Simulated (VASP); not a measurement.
# BiTeBr: input slips in a band-gap run and what they do, part 2 of 2

Some runs for the gap of BiTeBr get a fault in the input on purpose. Which of them show, and how? The starting structure is a computed structure from the Materials Project. The atoms were first relaxed with LDA in that cell, in a run that isn't shown, and the relaxed structure is the one below.

VASP 6.6.1.

Results so far: reference 1.095 eV; a cutoff far too low 0.842 eV; a k mesh far too coarse and no band path 1.423 eV.

## 6. Bands with too few electronic steps

Level of this step: LDA; plane waves and PAW (Bi_d, Te, Br) (VASP).

A slip made on purpose: too few electronic steps. Against step 2 the input has NELM = 4.

Contents of INCAR:

```
SYSTEM = BiTeBr
PREC = Accurate
ENCUT = 350
EDIFF = 1E-06
NELM = 4
ISMEAR = 0
SIGMA = 0.03
LREAL = .FALSE.
ALGO = Normal
GGA = CA
NBANDS = 27
LORBIT = 11
LWAVE = .FALSE.
LCHARG = .FALSE.
KPAR = 4
LASPH = .TRUE.
```

Contents of POSCAR:

```
BiTeBr
1.0
    4.3096251506      0.0000000000      0.0000000000
   -2.1548125753      3.7322448612      0.0000000000
    0.0000000000      0.0000000000      6.8077732200
Bi Te Br
1 1 1
Direct
    0.0000000000      0.0000000000      0.0043667971
    0.3333333333      0.6666666667      0.2563603886
    0.6666666667      0.3333333333      0.7392728142
```

Contents of KPOINTS:

```
Automatic mesh
0
Gamma
6 6 4
0 0 0
```

Contents of KPOINTS_OPT:

```
Line mode
10
Line-mode
Reciprocal
  0.00000000   0.00000000   0.00000000 GAMMA
  0.50000000   0.00000000   0.00000000 M

  0.50000000   0.00000000   0.00000000 M
  0.33333333   0.33333333   0.00000000 K

  0.33333333   0.33333333   0.00000000 K
  0.00000000   0.00000000   0.00000000 GAMMA

  0.00000000   0.00000000   0.00000000 GAMMA
  0.00000000   0.00000000   0.50000000 A

  0.00000000   0.00000000   0.50000000 A
  0.50000000   0.00000000   0.50000000 L

  0.50000000   0.00000000   0.50000000 L
  0.33333333   0.33333333   0.50000000 H

  0.33333333   0.33333333   0.50000000 H
  0.00000000   0.00000000   0.50000000 A

  0.50000000   0.00000000   0.50000000 L
  0.50000000   0.00000000   0.00000000 M

  0.33333333   0.33333333   0.00000000 K
  0.33333333   0.33333333   0.50000000 H
```

Potentials, in the order of the species: Bi_d, Te and Br (LDA family, release 64).

Launch:

```console
mpirun -np 4 vasp_std
```

What it wrote:

```text
[... set-up lines as in an earlier step ...]
 entering main loop
       N       E                     dE             d eps       ncg     rms          rms(c)
[... 4 cycles as in an earlier step ...]
 -----------------------------------------------------------------------------
|                                                                             |
|           W    W    AA    RRRRR   N    N  II  N    N   GGGG   !!!           |
|           W    W   A  A   R    R  NN   N  II  NN   N  G    G  !!!           |
|           W    W  A    A  R    R  N N  N  II  N N  N  G       !!!           |
|           W WW W  AAAAAA  RRRRR   N  N N  II  N  N N  G  GGG   !            |
|           WW  WW  A    A  R   R   N   NN  II  N   NN  G    G                |
|           W    W  A    A  R    R  N    N  II  N    N   GGGG   !!!           |
|                                                                             |
|     The electronic self-consistency was not achieved in the given           |
|     number of steps (NELM). The forces and other quantities evaluated       |
|     might not be reliable so examine the results carefully. If you find     |
|     spurious results, we suggest increasing NELM, if you were close to      |
|     convergence or switching to a different ALGO or adjusting the           |
|     density mixing parameters otherwise.                                    |
|                                                                             |
 -----------------------------------------------------------------------------

   1 F= -.12078814E+02 E0= -.12078814E+02  d E =-.680120E-22
 Start KPOINTS_OPT (optional k-point list driver)
k-point batch [1-24\90]
       N       E                     dE             ncg
DAV:   1    -0.688562613423E+03   -0.13309E+05     1312
DAV:   2    -0.519020771814E+04   -0.45016E+04     1500
DAV:   3    -0.564109982272E+04   -0.45089E+03     1569
DAV:   4    -0.565391819142E+04   -0.12818E+02     1581
[...]
k-point batch [73-90\90]
       N       E                     dE             ncg
DAV:   1     0.169129066190E+04   -0.13268E+05      980
DAV:   2    -0.169096899419E+04   -0.33823E+04     1136
DAV:   3    -0.201842784914E+04   -0.32746E+03     1189
DAV:   4    -0.202727745700E+04   -0.88496E+01     1197
```

The job ended after 13 s (4 MPI ranks of Intel Xeon Platinum 8375C at 2.90GHz (Ice Lake), shared host; peak memory 0.76 GiB).

OUTCAR, selected parts (step 6):

```text
  Total       -5.4642670     -5.4642670    -10.0912243      0.0000000     -0.0000000      0.0000000
  in kB      -79.9517161    -79.9517161   -147.6521372      0.0000000     -0.0000000      0.0000000
  external PRESSURE =    -102.5185231 kB  Pullay stress =       0.0000000 kB

 POSITION                                       TOTAL-FORCE (eV/Angst)
 -----------------------------------------------------------------------------------
      0.00000      0.00000      0.02973         0.000000     -0.000000      0.290114
     -0.00000      2.48816      1.74524        -0.000000      0.000000     -0.020025
      2.15481      1.24408      5.03280        -0.000000      0.000000     -0.270089
 -----------------------------------------------------------------------------------
    total drift:                                0.000000     -0.000000     -0.032369

  FREE ENERGIE OF THE ION-ELECTRON SYSTEM (eV)
  ---------------------------------------------------
  free  energy   TOTEN  =       -12.0788137375 eV

  energy  without entropy=      -12.0788137375  energy(sigma->0) =      -12.07881374

[... 2 parts as in an earlier step ...]

[... 1 further part left out ...]
[key lines of the parts left out:]
E-fermi :   2.9174
```

The electronic loop didn't reach EDIFF within its 4 cycles (NELM).

## 7. All runs side by side

```
                                     run            ended  gap (eV)  change (eV)  core minutes
                               reference        converged     1.095            -          2.73
                    a cutoff far too low        converged     0.842       -0.253          0.28
a k mesh far too coarse and no band path        converged     1.423        0.328          0.24
  a fixed density without a density file  stopped by VASP         -            -         0.333
                too few electronic steps    not converged         -            -          0.84
```

Core minutes are wall time times ranks of the run shown, on a shared host.

## 8. Results

```json
{
  "reference gap": "1.095 eV",
  "gap with a cutoff far too low": "0.842 eV",
  "gap with a k mesh far too coarse and no band path": "1.423 eV",
  "run with a fixed density without a density file": "stopped by VASP",
  "run with too few electronic steps": "not converged"
}
```

In words: VASP stopped by itself in the run with a fixed density without a density file. The run with too few electronic steps didn't converge. Finished, but with signs in the output that stand out against the reference: a cutoff far too low, with the gap changed by -0.25 eV (signs: a stress of up to 589.4 GPa and forces of up to 0.83 eV/Å); a k mesh far too coarse and no band path, with the gap changed by +0.33 eV (signs: forces of up to 0.19 eV/Å). Further runs on this material are not shown.

[Lines on the potential files, build, host, timing and source positions are cut from VASP's logs without a mark.]

[Logs are printed without paths, hosts, clocks, repeated set-up lines and the standing remarks that a program may print on its own settings, such as how far it seeks lower states.]

[Hosts, paths, dates, database ids (printed as entryN), source tags and the programs' standing remarks are cut or masked in the printed files.]
